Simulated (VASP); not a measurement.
Write the native input for VASP 6.6.1 that does the following.

```
Task                   : relaxation of cell and atoms
Functional             : PBEsol
Potentials or basis    : VASP PAW PBE potentials, release 64 (Y_sv, Sb)
Cutoff                 : 350 eV
k mesh                 : 12 × 12 × 12
Occupations            : gaussian, width 0.1 eV
Spin                   : no spin polarisation
Further INCAR settings : ALGO = Fast; EDIFF = 1e-07; IBRION = 2; EDIFFG = -0.002; NSW = 80; ISIF = 3
```

The structure of YSb lies in POSCAR:

```
YSb                                     
1.0
    0.0000000000      3.0592354339      3.0592354339
    3.0592354339      0.0000000000      3.0592354339
    3.0592354339      3.0592354339     -0.0000000000
  Y               Sb            
     1     1
Direct
     0.5000000000000000    0.5000000000000000    0.5000000000000000
     0.0000000000000000    0.0000000000000000    0.0000000000000000
```

The input as run:

INCAR

```
PREC = Accurate
ENCUT = 350
EDIFF = 1E-7
ISMEAR = 0
SIGMA = 0.1
LREAL = F
LASPH = T
NELM = 100
ALGO = Fast
ISIF = 3
LWAVE = F
LCHARG = F
GGA = PS
IBRION = 2
NSW = 80
EDIFFG = -0.002
```

KPOINTS

```
regular mesh
0
Gamma
  12 12 12
```

Potentials or basis: VASP PAW PBE potentials, release 64 (Y_sv, Sb).

Command:

```sh
$ cat potpaw_PBE.64/Y_sv/POTCAR potpaw_PBE.64/Sb/POTCAR > POTCAR
$ mpirun -np 1 vasp_std > vasp.out
```

Results of the run:

```
Pressure after relaxing : 0.0 GPa
Band gap on the k mesh  : none (metal or under the smearing width)
```

Caveat: the relaxation stopped at its first step, so nothing moved; the PAW data sets were made with another functional, which shifts forces and pressure a little.

Run time: 78 s on 1 thread of Intel(R) Xeon(R) Platinum 8488C (Sapphire Rapids), with other jobs on the host, peak memory 0.19 GiB.
